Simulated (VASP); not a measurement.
# LiGa (Fd-3m) in VASP: relaxation of cell and atoms with r2SCAN

Aim: the relaxation of cell and atoms of LiGa with r2SCAN.

Program: VASP 6.6.1. These are calculated values, not measurements. Logs are shortened: lines on timing, memory, paths and dates and some standing lists are left out, and cuts for length are marked.

## Step 1: The cell of the first run

It takes space group Fd-3m (No. 227, cubic). The conventional cell has a = 6.169 Å, b = 6.169 Å, c = 6.169 Å, α = 90.00°, β = 90.00°, γ = 90.00°. Within 3.5 Å of Li (site symmetry -43m) lie 4 Li at 2.67 Å and 10 Ga at 2.67 to 3.08 Å. Ga (site symmetry -43m) has 10 Li at 2.67 to 3.08 Å and 4 Ga at 2.67 Å within 3.5 Å.

## Step 2: Relaxation of cell and atoms, r2SCAN

POSCAR

```
LiGa
1.0
    0.0000000000      3.0845000000      3.0845000000
    3.0845000000      0.0000000000      3.0845000000
    3.0845000000      3.0845000000      0.0000000000
Li Ga
2 2
Direct
    0.5000000000      0.5000000000      0.5000000000
    0.7500000000      0.7500000000      0.7500000000
    0.0000000000      0.0000000000      0.0000000000
    0.2500000000      0.2500000000      0.2500000000
```

INCAR.step1

```
SYSTEM = LiGa
ALGO = Normal ; EDIFF = 1E-4
ENCUT = 600 ; GGA = PE
ISMEAR = -1 ; LASPH = .True.
LCHARG = .False. ; LREAL = .False.
LWAVE = .True. ; NELM = 60
PREC = Accurate ; SIGMA = 0.1
```

INCAR.step2

```
SYSTEM = LiGa
ALGO = Normal ; EDIFF = 1E-6
EDIFFG = -0.01 ; ENCUT = 600
IBRION = 2 ; ISIF = 3
ISMEAR = -1 ; ISTART = 1
LASPH = .True. ; LCHARG = .False.
LMIXTAU = .True. ; LREAL = .False.
LWAVE = .False. ; METAGGA = R2SCAN
NELM = 60 ; NSW = 80
PREC = Accurate ; SIGMA = 0.1
```

KPOINTS

```
k-points
0
Gamma
  9 9 9
  0 0 0
```

Potentials or basis: VASP PAW PBE potentials, release 64 (Li_sv, Ga_d).

On the command line:

```console
$ cat potpaw_PBE.64/Li_sv/POTCAR potpaw_PBE.64/Ga_d/POTCAR > POTCAR
$ cp INCAR.step1 INCAR
$ mpirun -np 1 vasp_std > vasp.out
$ cp INCAR.step2 INCAR
$ mpirun -np 1 vasp_std > vasp.out
```

OUTCAR:

```text
SYSTEM = LiGa
   EDIFF = 1E-6
   EDIFFG = -0.01
   ENCUT = 600
   IBRION = 2
   ISIF = 3
   ISMEAR = -1
   ISTART = 1
   LASPH = .True.
   LREAL = .False.
   METAGGA = R2SCAN
   NELM = 60
   NSW = 80
   PREC = Accurate

 ion  position               nearest neighbor table
   1  0.500  0.500  0.500-   4 2.67   4 2.67   4 2.67   4 2.67
   2  0.750  0.750  0.750-   3 2.67   3 2.67   3 2.67   3 2.67
   3  0.000  0.000  0.000-   2 2.67   2 2.67   2 2.67   4 2.67   4 2.67   4 2.67   4 2.67   2 2.67

   4  0.250  0.250  0.250-   3 2.67   3 2.67   3 2.67   1 2.67   1 2.67   1 2.67   3 2.67   1 2.67

  LATTYP: Found a face centered cubic cell.
 ALAT       =     6.1690000000

  Lattice vectors:

 A1 = (   0.0000000000,   3.0845000000,   3.0845000000)
 A2 = (   3.0845000000,   0.0000000000,   3.0845000000)
 A3 = (   3.0845000000,   3.0845000000,   0.0000000000)

Analysis of symmetry for initial positions (statically):
=====================================================================
 Subroutine PRICEL returns:
 Original cell was already a primitive cell.

 Routine SETGRP: Setting up the symmetry group for a
 face centered cubic supercell.

 Subroutine GETGRP returns: Found 48 space group operations
 (whereof 24 operations were pure point group operations)
 out of a pool of 48 trial point group operations.

The static configuration has the point symmetry T_d .
 The point group associated with its full space group is O_h .

Analysis of symmetry for dynamics (positions and initial velocities):
=====================================================================
 Subroutine PRICEL returns:
 Original cell was already a primitive cell.

 Routine SETGRP: Setting up the symmetry group for a
 face centered cubic supercell.

 Subroutine GETGRP returns: Found 48 space group operations
 (whereof 24 operations were pure point group operations)
 out of a pool of 48 trial point group operations.

The dynamic configuration has the point symmetry T_d .
 The point group associated with its full space group is O_h .

 Subroutine INISYM returns: Found 48 space group operations
 (whereof 24 operations are pure point group operations),
 and found     1 'primitive' translations

----------------------------------------------------------------------------------------

                                     Primitive cell

  volume of cell :      58.6927

  direct lattice vectors                    reciprocal lattice vectors
     0.000000000  3.084500000  3.084500000    -0.162100827  0.162100827  0.162100827
     3.084500000  0.000000000  3.084500000     0.162100827 -0.162100827  0.162100827
     3.084500000  3.084500000  0.000000000     0.162100827  0.162100827 -0.162100827

  length of vectors
     4.362141733  4.362141733  4.362141733     0.280766868  0.280766868  0.280766868

  position of ions in fractional coordinates (direct lattice)
     0.500000000  0.500000000  0.500000000
     0.750000000  0.750000000  0.750000000
     0.000000000  0.000000000  0.000000000
     0.250000000  0.250000000  0.250000000

  ion indices of the primitive-cell ions
   primitive index   ion index
                 1           1
                 2           2
                 3           3
                 4           4

----------------------------------------------------------------------------------------

 KPOINTS: k-points

Automatic generation of k-mesh.
 Grid dimensions read from file:
 generate k-points for:    9    9    9

 Generating k-lattice:

  Cartesian coordinates                     Fractional coordinates (reciprocal lattice)
    -0.018011203  0.018011203  0.018011203     0.111111111  0.000000000  0.000000000
     0.018011203 -0.018011203  0.018011203     0.000000000  0.111111111  0.000000000
     0.018011203  0.018011203 -0.018011203     0.000000000  0.000000000  0.111111111

  Length of vectors
     0.031196319  0.031196319  0.031196319

  Shift w.r.t. Gamma in fractional coordinates (k-lattice)
     0.000000000  0.000000000  0.000000000

 Subroutine IBZKPT returns following result:
 ===========================================

 Found     35 irreducible k-points:

 Following reciprocal coordinates:
            Coordinates               Weight
  0.000000  0.000000  0.000000      1.000000
  0.111111  0.000000  0.000000      8.000000
  0.222222  0.000000  0.000000      8.000000
  0.333333  0.000000  0.000000      8.000000
  0.444444  0.000000  0.000000      8.000000
  0.111111  0.111111  0.000000      6.000000
[... 16 lines left out ...]
 -0.333333  0.333333  0.000000     12.000000
  0.444444  0.444444  0.000000      6.000000
 [... further k-points ...]
   k-points           NKPTS =     35   k-points in BZ     NKDIM =     35   number of bands    NBANDS=     20
   number of dos      NEDOS =    301   number of ions     NIONS =      4
   total plane-waves  NPLWV =  46656
   dimension x,y,z NGX =    36 NGY =   36 NGZ =   36
   dimension x,y,z NGXF=    72 NGYF=   72 NGZF=   72
   ions per type =               2   2
   NGX,Y,Z   is equivalent  to a cutoff of  13.72, 13.72, 13.72 a.u.
   NGXF,Y,Z  is equivalent  to a cutoff of  27.44, 27.44, 27.44 a.u.
 SYSTEM =  LiGa
   PREC   = accura    normal or accurate (medium, high low for compatibility)
   ISTART =      1    job   : 0-new  1-cont  2-samecut
   ICHARG =      0    charge: 1-file 2-atom 10-const
   ISPIN  =      1    spin polarized calculation?
   LNONCOLLINEAR =      F non collinear calculations
   LSORBIT =      F    spin-orbit coupling
   LASPH  =      T    aspherical Exc in radial PAW
   ENCUT  =  600.0 eV  44.10 Ry    6.64 a.u.   8.71  8.71  8.71*2*pi/ulx,y,z
   NELM   =     60;   NELMIN=  2; NELMDL=  0     # of ELM steps
   EDIFF  = 0.1E-05   stopping-criterion for ELM
   LREAL  =      F    real-space projection
   EDIFFG = -.1E-01   stopping-criterion for IOM
   NSW    =     80    number of steps for IOM
   IBRION =      2    ionic relax: 0-MD 1-quasi-New 2-CG
   NFREE  =      1    steps in history (QN), initial steepest desc. (CG)
   ISIF   =      3    stress and relaxation
   ISYM   =      2    0-nonsym 1-usesym 2-fastsym
   POTIM  = 0.5000    time-step for ionic-motion
   TEBEG  =    0.0;   TEEND  =   0.0 temperature during run
   PSTRESS=    0.0 pullay stress
   NELECT =      32.0000    total number of electrons
   NUPDOWN=      -1.0000    fix difference up-down
   EMIN   =  10.00;   EMAX   =-10.00  energy-range for DOS
   EFERMI =   0.00;   METHOD = LEGACY
   ISMEAR =    -1;   SIGMA  =   0.10  broadening in eV -4-tet -1-fermi 0-gaus
   EFERMI_NEDOS =   21; number of points for ismear=-14 and -15
   IALGO  =     38    algorithm
   IMIX   =      4    mixing-type and parameters
     AMIX     =   0.40;   BMIX     =  1.00
     AMIX_MAG =   1.60;   BMIX_MAG =  1.00
  volume/ion in A,a.u.               =      14.67        99.02
  Fermi-wavevector in a.u.,A,eV,Ry     =   1.337406  2.527332 24.336139  1.788656
  Thomas-Fermi vector in A             =   2.465957
   LORBIT       =      0    0 simple, 1 ext, 2 COOP (PROOUT), +10 PAW based schemes
   METAGGA = R2SCAN    functional components
   LHFCALC =     F    Hartree Fock is set to
   AEXX    =    0.0000 exact exchange contribution
   IVDW    =     0    specifies the selected vdW correction
   LEPSILON=     F    determine dielectric tensor
   LRPA    =     F    only Hartree local field effects (RPA)
 conjugate gradient relaxation of ions
 non-spin polarized calculation
  energy-cutoff  :      600.00
  volume of cell :       58.69
 maximum number of plane-waves:      1980
   NGX = 17   NGY = 17   NGZ = 17

--------------------------------------- Ionic step        1  -------------------------------------------

 number of electron      32.0000002 magnetization

 Free energy of the ion-electron system (eV)
  ---------------------------------------------------
  ext. energy  EPLUGINS =         0.00000000
  ---------------------------------------------------
  free energy    TOTEN  =       -29.18230032 eV

  energy without entropy =      -29.16688525  energy(sigma->0) =      -29.17459279

------------------------ aborting loop because EDIFF is reached ----------------------------------------

  FORCE on cell =-STRESS in cart. coord.  units (eV):
  Direction    XX          YY          ZZ          XY          YZ          ZX
  --------------------------------------------------------------------------------------
  -------------------------------------------------------------------------------------
  Total       -0.1466338     -0.1466338     -0.1466338     -0.0000000     -0.0000000      0.0000000
  in kB       -4.0027677     -4.0027677     -4.0027677     -0.0000000     -0.0000000      0.0000000
  external PRESSURE =      -4.0027677 kB  Pullay stress =       0.0000000 kB
[... 61 lines left out ...]
  energy  without entropy=      -29.1676503320  energy(sigma->0) =      -29.17526011

--------------------------------------- Ionic step        3  -------------------------------------------

 number of electron      32.0000006 magnetization

 Free energy of the ion-electron system (eV)
  ---------------------------------------------------
  ext. energy  EPLUGINS =         0.00000000
  ---------------------------------------------------
  free energy    TOTEN  =       -29.18296477 eV

  energy without entropy =      -29.16782950  energy(sigma->0) =      -29.17539714

 E-fermi :   5.7326     XC(G=0): -11.0533

 val. band max:        5.4867411551   @ k =   0.1111   0.0000   0.0000
 cond. band min:       5.8275451251   @ k =  -0.1111   0.1111   0.0000
 fundamental gap:      0.3408039699
 Fermi energy:         5.7326200772

 k-point     1 :       0.0000    0.0000    0.0000
  band No.  band energies     occupation
      1     -43.6533      2.00000
      2     -43.6024      2.00000
      3     -10.5216      2.00000
      4     -10.5216      2.00000
      5     -10.5216      2.00000
      6     -10.5007      2.00000
[... 12 lines left out ...]
     19       6.6421      0.00022
[... 513 lines left out ...]
      4     -10.5511      2.00000
      5     -10.5145      2.00000
      6     -10.4687      2.00000
[... 12 lines left out ...]
     19      13.0522      0.00000
     20      13.0523      0.00000

 [... further k-points ...]
[... 5 lines left out ...]
  --------------------------------------------------------------------------------------
  -------------------------------------------------------------------------------------
  Total       -0.0117698     -0.0117698     -0.0117698      0.0000000     -0.0000000      0.0000000
  in kB       -0.3237769     -0.3237769     -0.3237769      0.0000000     -0.0000000      0.0000000
  external PRESSURE =      -0.3237769 kB  Pullay stress =       0.0000000 kB
[... 19 lines left out ...]
  FREE ENERGIE OF THE ION-ELECTRON SYSTEM (eV)
  ---------------------------------------------------
  free  energy   TOTEN  =       -29.1829647701 eV

  energy  without entropy=      -29.1678295026  energy(sigma->0) =      -29.17539714

 reached required accuracy - stopping structural energy minimisation
```

Run time: 7.7 min. Hardware: 1 thread of Intel Xeon Platinum 8259CL at 2.50GHz (Skylake/Cascade Lake), shared host; peak memory 0.25 GiB.

Results:

| Quantity | Value |
| --- | --- |
| Free energy | -29.1830 eV |
| Relaxed volume | 14.56 Å³/atom |
| Relaxed cell | a = 4.351 Å, b = 4.351 Å, c = 4.351 Å, α = 60.00°, β = 60.00°, γ = 60.00° |
| Space group after relaxing (to 0.1 Å) | Fd-3m (No. 227) |
| Energy gained by relaxing | 0.2 meV/atom |
| Ionic steps | 3 |
| Pressure after relaxing | 0.0 GPa |
| Band gap on the k mesh | zero (bands 16 and 17 overlap by 0.22 eV) |

Step by step:
```
step  energy change (eV)  largest force (eV/Å)  pressure (GPa)  volume (Å³)
   1              0.0000                0.0000           -0.40        58.69
   2             -0.0006                0.0000           -0.16        58.38
   3             -0.0007                0.0000           -0.03        58.24
```

Final structure:
```
Li Ga
1.0
     0.00000    3.07658    3.07658
     3.07658    0.00000    3.07658
     3.07658    3.07658    0.00000
Li Ga
2 2
Direct
  0.50000 0.50000 0.50000
  0.75000 0.75000 0.75000
  0.00000 0.00000 0.00000
  0.25000 0.25000 0.25000
```

Caveat: the cutoff is under 1.25 times the usual one of these potentials, so pressure, stress and relaxed cells hold a basis-set (Pulay) error; the PAW data sets were made with another functional, which shifts forces and pressure a little.

The gap in the log of VASP goes by the Fermi energy; the results here count the filled bands.